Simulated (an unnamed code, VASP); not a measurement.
**Cross-check of Te2Pd (Merenskyite) between VASP and the unnamed code**

Wanted: the spread between two codes on one cell, functional and k mesh.

Program: the unnamed code. Level of theory: plane waves, with VASP 6.6.1 beside it; single point at PBEsol and single point at PBEsol with D3(BJ). Results are calculated unless marked as measured.

The database entry behind the starting cell has ideal inner coordinates that were not refined, so it need not match the best structure at ambient conditions.

## Step 1: The structure

Symmetry: P-3m1, No. 164, trigonal system. Conventional cell: a = 4.037 Å, b = 4.037 Å, c = 5.126 Å, α = 90.00°, β = 90.00°, γ = 120.00°. Nearest to Te lie 3 Pd at 2.66 Å. Nearest to Pd lie 6 Te at 2.66 Å. Farther neighbours and most contacts between anions are not listed.

Coordinates:

```xyz
3
Lattice="4.0365 0.0000 0.0000 -2.0183 3.4957 0.0000 0.0000 0.0000 5.1262" Properties=species:S:1:pos:R:3 pbc="T T T"
Te    2.0183    1.1652    3.8446
Te    0.0000    2.3305    1.2815
Pd    0.0000    0.0000    0.0000
```

## Step 2: VASP: single point, PBEsol

With cell and atoms fixed, the geometry can't cause a difference; cores, projectors, grids and the points listed under the comparison can.

Lines of VASP's logs that name or quote its potential files are left out.

INCAR reads:

```
SYSTEM = Te2Pd
PREC = Accurate
ENCUT = 400
EDIFF = 1E-05
NELM = 100
ISMEAR = 0
SIGMA = 0.05
LREAL = .FALSE.
ALGO = Normal
GGA = PS
NBANDS = 17
LORBIT = 11
LWAVE = .FALSE.
LCHARG = .FALSE.
KPAR = 2
```

POSCAR reads:

```
Te2Pd
1.0
    4.0365000000      0.0000000000      0.0000000000
   -2.0182500000      3.4957115424      0.0000000000
    0.0000000000      0.0000000000      5.1262000000
Te Pd
2 1
Direct
    0.6666666667      0.3333333333      0.7500000000
    0.3333333333      0.6666666667      0.2500000000
    0.0000000000      0.0000000000      0.0000000000
```

KPOINTS reads:

```
Automatic mesh
0
Gamma
6 6 4
0 0 0
```

PAW data sets: Te and Pd (PBE family, release 64).

On the command line:

```bash
> mpirun -np 2 vasp_std
```

Numbers of over 12 decimals in the logs are rounded to 6 here.

Log:

```text
[banner, memory and clock lines left out]
running    2 mpi-ranks, on    1 nodes
 distrk:  each k-point on    1 cores,    2 groups
 distr:  one band on    1 cores,    1 groups

 POSCAR found type information on POSCAR TePd
 POSCAR found :  2 types and       3 ions
|                                                                             |
|               ----> ADVICE to this user running VASP <----                  |
|                                                                             |
|     You enforced a specific xc type in the INCAR file but a different       |
|     [... a line on the potential file left out ...]
|     I HOPE YOU KNOW WHAT YOU ARE DOING!                                     |
|                                                                             |

 LDA part: xc-table for (Slater+PW92), standard interpolation
 POSCAR, INCAR and KPOINTS ok, starting setup
 FFT: planning ... GRIDC
 FFT: planning ... GRID_SOFT
 FFT: planning ... GRID
 WAVECAR not read
 entering main loop
       N       E                     dE             d eps       ncg     rms          rms(c)
DAV:   1     0.911229777317E+02    0.91123E+02   -0.79788E+03   816   0.890E+02
DAV:   2    -0.105537470812E+02   -0.10168E+03   -0.98925E+02   996   0.187E+02
DAV:   3    -0.143532840529E+02   -0.37995E+01   -0.37694E+01  1023   0.377E+01
DAV:   4    -0.144037264394E+02   -0.50442E-01   -0.50429E-01  1071   0.449E+00
DAV:   5    -0.144047262436E+02   -0.99980E-03   -0.99980E-03  1044   0.546E-01    0.126E+01
DAV:   6    -0.142192074025E+02    0.18552E+00   -0.20479E+00   841   0.144E+01    0.797E+00
DAV:   7    -0.141019676457E+02    0.11724E+00   -0.72068E-01   836   0.991E+00    0.396E+00
DAV:   8    -0.140630596705E+02    0.38908E-01   -0.11717E-01   863   0.330E+00    0.859E-01
DAV:   9    -0.140621660828E+02    0.89359E-03   -0.58238E-03   946   0.608E-01    0.517E-01
DAV:  10    -0.140619344238E+02    0.23166E-03   -0.12790E-03   882   0.225E-01    0.766E-02
DAV:  11    -0.140619040567E+02    0.30367E-04   -0.22710E-04   872   0.105E-01    0.275E-02
DAV:  12    -0.140619048458E+02   -0.78909E-06   -0.12626E-05   449   0.258E-02
   1 F= -.14061905E+02 E0= -.14061111E+02  d E =-.158776E-02
```

OUTCAR, selected parts (step 2):

```text
ion  position               nearest neighbor table
   1  0.667  0.333  0.750-   3 2.66   3 2.66   3 2.66   2 3.46   2 3.46   2 3.46   2 3.46   2 3.46
                             2 3.46
   2  0.333  0.667  0.250-   3 2.66   3 2.66   3 2.66   1 3.46   1 3.46   1 3.46   1 3.46   1 3.46
                             1 3.46
   3  0.000  0.000  0.000-   1 2.66   2 2.66   1 2.66   2 2.66   1 2.66   2 2.66

  LATTYP: Found a hexagonal cell.
 ALAT       =     4.0365000000
 C/A-ratio  =     1.2699616004

 Subroutine GETGRP returns: Found 12 space group operations
 (whereof 12 operations were pure point group operations)

The static configuration has the point symmetry D_3d.

 Found     24 irreducible k-points:

   k-points           NKPTS =     24   k-points in BZ     NKDIM =     24   number of bands    NBANDS=     17

   dimension x,y,z NGX =    28 NGY =   28 NGZ =   36
   dimension x,y,z NGXF=    56 NGYF=   56 NGZF=   72

   ENCUT  =  400.0 eV  29.40 Ry    5.42 a.u.   6.58  6.58  8.36*2*pi/ulx,y,z

   NELECT =      22.0000    total number of electrons

 k-points in reciprocal lattice and weights: Automatic mesh
   0.00000000  0.00000000  0.00000000       0.007
   0.16666667 -0.00000000  0.00000000       0.042
   0.33333333 -0.00000000  0.00000000       0.042
   0.50000000  0.00000000  0.00000000       0.021
   0.16666667  0.16666667  0.00000000       0.042
   0.33333333  0.16666667  0.00000000       0.083
   0.33333333  0.33333333  0.00000000       0.014
   0.00000000  0.00000000  0.25000000       0.014
   0.16666667 -0.00000000  0.25000000       0.042
[...]
0.33333333  0.16666667  0.50000000       0.083
   0.33333333  0.33333333  0.50000000       0.014

 average (electrostatic) potential at core
       1 -86.4992       2 -86.4992       3 -73.0711

 E-fermi :   8.3966

 k-point     1 :       0.0000    0.0000    0.0000
  band No.  band energies     occupation
    ...
      6       4.6563      2.00000
      7       4.6563      2.00000
      8       5.9363      2.00000
      9       8.1139      2.00000
     10       8.1139      2.00000
     11       9.1732      0.00000
     12       9.1732      0.00000
     13      10.0710      0.00000
     14      11.2418      0.00000
     15      13.4683      0.00000
    ...

 k-point     2 :       0.1667   -0.0000    0.0000
  band No.  band energies     occupation
    ...
      7       4.5567      2.00000
      8       5.7121      2.00000
      9       6.5398      2.00000
     10       7.1907      2.00000
     11       8.3455      1.85159
     12       9.8625      0.00000
     13       9.9855      0.00000
     14      12.4152      0.00000
     15      13.8420      0.00000
     16      15.0951      0.00000
    ...

 k-point     3 :       0.3333   -0.0000    0.0000
  band No.  band energies     occupation
    ...
      7       4.4804      2.00000
      8       5.1567      2.00000
      9       5.7370      2.00000
     10       5.9505      2.00000
     11       6.8294      2.00000
     12       9.1208      0.00000
     13      10.4938      0.00000
     14      12.0999      0.00000
     15      14.6554      0.00000
     16      14.8197      0.00000
    ...

  Total        1.0924621      1.0924621      0.8020406      0.0000000     -0.0000000      0.0000000
  in kB       24.1980772     24.1980772     17.7652306      0.0000000     -0.0000000      0.0000000
  external PRESSURE =      22.0537950 kB  Pullay stress =       0.0000000 kB

  energy-cutoff  :      400.00
  volume of cell :       72.33
      direct lattice vectors                 reciprocal lattice vectors
     4.036500000  0.000000000  0.000000000     0.247739378  0.143032397  0.000000000
    -2.018250000  3.495711542  0.000000000     0.000000000  0.286064793  0.000000000
     0.000000000  0.000000000  5.126200000     0.000000000  0.000000000  0.195076275

 POSITION                                       TOTAL-FORCE (eV/Angst)
 -----------------------------------------------------------------------------------
      2.01825      1.16524      3.84465        -0.000000      0.000000     -0.755916
     -0.00000      2.33047      1.28155         0.000000      0.000000      0.755916
      0.00000      0.00000      0.00000        -0.000000      0.000000      0.000000
 -----------------------------------------------------------------------------------
    total drift:                               -0.000000     -0.000000     -0.000000

  FREE ENERGIE OF THE ION-ELECTRON SYSTEM (eV)
  ---------------------------------------------------
  free  energy   TOTEN  =       -14.0619048458 eV

  energy  without entropy=      -14.0603170817  energy(sigma->0) =      -14.06111096

 total charge
# of ion       s       p       d       tot
------------------------------------------
    1        1.405   1.854   0.065   3.324
    2        1.405   1.854   0.065   3.324
    3        0.494   0.629   8.542   9.665
--------------------------------------------------
tot          3.304   4.338   8.672  16.313

[... 3 further parts left out ...]
```

The run ends at a pressure of 2.21 GPa, with forces up to 0.76 eV/Å.

## Step 3: unnamed code: single point, PBEsol

The unnamed code runs on its default PAW (the set named soft_2) files.

The same cell, functional, mesh and smearing now go to the unnamed code, which takes its cutoff from its data sets.

input.yaml reads:

```yaml
crystal:
  lattice:
    - [4.0365, 0.0, 0.0]
    - [-2.01825, 3.4957115424, 0.0]
    - [0.0, 0.0, 5.1262]
  atoms:
    - { symbol: Te, position: [0.6666666667, 0.3333333333, 0.75] }
    - { symbol: Te, position: [0.3333333333, 0.6666666667, 0.25] }
    - { symbol: Pd, position: [0.0, 0.0, 0.0] }
hamiltonian:
  xc: pbesol
  pseudopotentials: { kind: paw }
kpoints:
  mp_grid: { grid: [6, 6, 4] }
scf:
  occupations: { method: gaussian, width: 0.05 }
  n_extra_bands: 4
output:
  forces: true
  stress: true
  eigenvalues: true
```

On the command line:

```bash
> dft run input.yaml --threads 2 --pin off --max-ram 4608MiB --backend cpu --events-out ev --progress --plain --runs-dir out
```

Log:

```text
scf.n_extra_bands = 4 over 25 filled bands (N_el = 50.0): the run solves 29 bands
Engine: dft, x86_64-unknown-linux-gnu
Pseudopotentials: kind: paw
Pseudopotential: Te, paw, valence charge 16, recommended cutoff 420 eV (normal), Te.paw
Pseudopotential: Pd, paw, valence charge 18, recommended cutoff 420 eV (normal), Pd.paw
Functional definition: PBEsol
  exchange = pbesol_x
  correlation = pbesol_c
Crystal: 3 atoms, lattice volume = 72.333 Å³
Basis set: ecut = 420 eV, 1409 PW (Γ), exchange–correlation on 54×54×72 points (8 copies of the dense FFT grid, shifted against one another)
Bands: 29, of which v1, the nominal top of the filled ones, is band 25 counted from 1 (24 counted from 0)
Symmetry: 12 space group operations
Space group: P-3m1 (ITA 164), of the structure as read, at distance tolerance 4.2e-5 Å
k-points: 24 of 144
Non-local potential: Te, projectors of the file, l = 0: 2, l = 1: 2, l = 2: 2, l = 3: 2
Non-local potential: Pd, projectors of the file, l = 0: 2, l = 1: 2, l = 2: 2, l = 3: 1
PAW form: soft (Blöchl's): semilocal exchange-correlation on the pseudo side does not see the compensation charge
PAW frozen core: Te, regenerated for the run's functional, and the local potential with it (the file was generated under x = pbe(κ = 0.804, μ = 0.219515), c = pbe(β = 0.066725))
PAW frozen core: Pd, regenerated for the run's functional, and the local potential with it (the file was generated under x = pbe(κ = 0.804, μ = 0.219515), c = pbe(β = 0.066725))
PAW one-centre angular grid: Te, 590 points (default); XC on 64 Gauss nodes
PAW one-centre angular grid: Pd, 590 points (default); XC on 64 Gauss nodes
Initial density: superposition of atomic densities (neutral atoms: chi_scale 0, normalization atom), corrected by the library's trained network
Initial wavefunctions: pseudopotential atomic-orbital guess
Functional: x = pbesol(κ = 0.804, μ = 0.123457), c = pbesol(β = 0.046)
SCF iter   1: F=—  HF=-20710.721762 eV  |F-HF|=—  |Δ(HF+E_count)|=         —  Δρ=7.14e-3  dr2=4.64e-2  ethr=1.77e-3  ⟨swp⟩=6.3  Hψ=3002  notcnv=0
preconditioner: auto → LDOS  [insulator: Δε(μ)=0.092 eV  Ē_g=8.199 eV  σ=0.050 eV  W_gap=0.80  n_scr=22 (ndim 8)  ℏωp=20.5 eV  f_vac=0.014  D(μ)=1.51/eV (n_scr^D=8)  ε∞_Penn≈7.2  β→1.0]
SCF iter   2: F=—  HF=-20710.717441 eV  |F-HF|=—  |Δ(HF+E_count)|=   4.32e-3  Δρ=4.12e-3  dr2=9.75e-3  ethr=9.27e-5  ⟨swp⟩=2.0  Hψ=1556  notcnv=0  defer=3
SCF iter   3: F=—  HF=-20710.714361 eV  |F-HF|=—  |Δ(HF+E_count)|=   3.08e-3  Δρ=8.48e-4  dr2=5.00e-4  ethr=1.95e-5  ⟨swp⟩=2.2  Hψ=1363  notcnv=0  defer=3
SCF iter   4: F=—  HF=-20710.714276 eV  |F-HF|=—  |Δ(HF+E_count)|=   8.51e-5  Δρ=2.04e-4  dr2=4.91e-5  ethr=1.00e-6  ⟨swp⟩=2.0  Hψ=1196  notcnv=0  defer=3
SCF iter   5: F=—  HF=-20710.714270 eV  |F-HF|=—  |Δ(HF+E_count)|=   6.35e-6  Δρ=5.49e-5  dr2=1.73e-6  ethr=9.82e-8  ⟨swp⟩=2.0  Hψ=1196  notcnv=0  defer=3
SCF iter   6: F=-20710.714271 eV  HF=-20710.714271 eV  |F-HF|=1.82e-8  |Δ(HF+E_count)|=   8.71e-7  Δρ=1.03e-5  dr2=6.14e-8  ethr=2.00e-10  ⟨swp⟩=5.1  Hψ=3190  notcnv=0
SCF 1 converged in 6 iterations: F = -20710.714271 eV  dr2 = 6.14e-8
  greatest PAW one-centre occupation: 0.999 electrons in one spin orbital (limit 2), on the Pd atom at site 2 (counted from 0), in its partial waves of l = 0
SCF converged after 6 iterations
Free energy (F): -20710.714271 eV
Harris-Foulkes:  -20710.714271 eV  (|F-HF|=1.82e-8)
Internal energy: -20710.712677 eV  (E = F + TS)
E sigma→0 (E₀):  -20710.713474 eV
Entropy (-TS):   -0.001594 eV (-0.531 meV/atom)
Fermi energy:    13.073929 eV
--- Per-component energies (eV) ---
  E_band       = -685.853732
  E_kinetic    = 878.341059
  E_local      = -4855.715600  (includes V_loc(G=0)·N_el)
  E_nonlocal   = -397.109878
  E_hartree    = 2600.662738
  E_xc         = -416.427569
  E_vxc        = -422.203752  (∫ρ·V_xc dr)
  E_paw        = -12854.534333  (= ΣΔE_a)
  E_vpaw       = -1090.498998  (= ΣTr[D̂ρ^β])
  E_aug_tail   = -0.000129  (compensation charges beyond the density's cutoff)
  E_ewald      = -5666.981118
  E_core_change = 1.052154  (= ΣΔE_core)
  E_smearing   = -0.001594  (= −TS)
  E_closure    = -0.000000  (closes the sum)
  Σ components = -20710.714271   (vs F -20710.714271, Δ=0.00e0)
--- Forces (eV/Å), atoms counted from 1 ---
  atom   1  Te    -0.00000000     0.00000000    -0.74383828
  atom   2  Te     0.00000000     0.00000000     0.74383828
  atom   3  Pd     0.00000000     0.00000000     0.00000000
  max |Σ_I F_I| component: 1.05e-30 eV/Å
--- Stress (GPa, compression-positive) ---
        2.530096      -0.000000      -0.000000
        0.000000       2.530096       0.000000
       -0.000000       0.000000       1.875152
  P = ⅓ Tr σ = 2.3118 GPa (23.118 kbar)
--- Band table (eV; the first three rows and the last of 24) ---
  k-point 0: bands = [... 21 lower, 10.6051, 12.7865, 12.7865, 13.8465, 13.8465, 14.7506, 15.9201, 18.1412]
  k-point 1: bands = [... 21 lower, 10.7035, 12.4076, 12.4076, 13.5433, 14.3852, 14.3852, 16.4437, 18.7791]
  k-point 2: bands = [... 21 lower, 11.0813, 12.0973, 12.1449, 12.1449, 14.8620, 14.8620, 17.4924, 18.3343]
  k-point 23: bands = [... 21 lower, 9.2535, 9.5766, 10.2684, 10.2684, 15.4311, 15.4311, 20.1391, 20.2246]
```

It took 0.81 s on 2 threads of Intel Xeon 6975P-C (Granite Rapids), shared host; peak memory 0.42 GiB.

The column dr2 measures how far the density is from self-consistency, as an energy; F and HF (Harris–Foulkes) agree once it is small.

The run ends at a pressure of 2.31 GPa, with forces up to 0.74 eV/Å.

## Step 4: Side by side

Known differences besides the PAW data sets themselves: the data sets hold 50 valence electrons in the unnamed code (default PAW (the set named soft_2) files) and 22 in VASP; the cutoff is 420 eV in the unnamed code and 400 eV in VASP; the unnamed code makes its cores anew for this functional, VASP keeps those of its PBE data sets; VASP leaves aspherical gradient terms in its spheres out (LASPH is not set), the unnamed code keeps them. Total energies have different zeros and are not compared.

Compared:

```
      quantity  unnamed  VASP  difference
pressure (GPa)    2.31  2.21       +0.11
```

Forces (eV/Å; atoms numbered as in POSCAR):

```
atom       unnamed x, y, z          VASP x, y, z
 Te1  0.000, 0.000, -0.744  0.000, 0.000, -0.756
 Te2   0.000, 0.000, 0.744   0.000, 0.000, 0.756
 Pd3   0.000, 0.000, 0.000   0.000, 0.000, 0.000
```

The forces differ by 5.7 meV/Å r.m.s., which is 1.6 % of the r.m.s. force of 0.36 eV/Å (both taken over all components). The unnamed code's pressure holds a Pulay correction of 0.04 GPa; VASP's holds none.

(Part 1 of 2 ends here.)

[Lines on the potential files, build, host, timing and source positions are cut from VASP's logs without a mark.]

[Logs are printed without paths, hosts, clocks, repeated set-up lines and the standing remarks that a program may print on its own settings, such as how far it seeks lower states.]

[Hosts, paths, dates, database ids (printed as entryN), source tags and the programs' standing remarks are cut or masked in the printed files.]
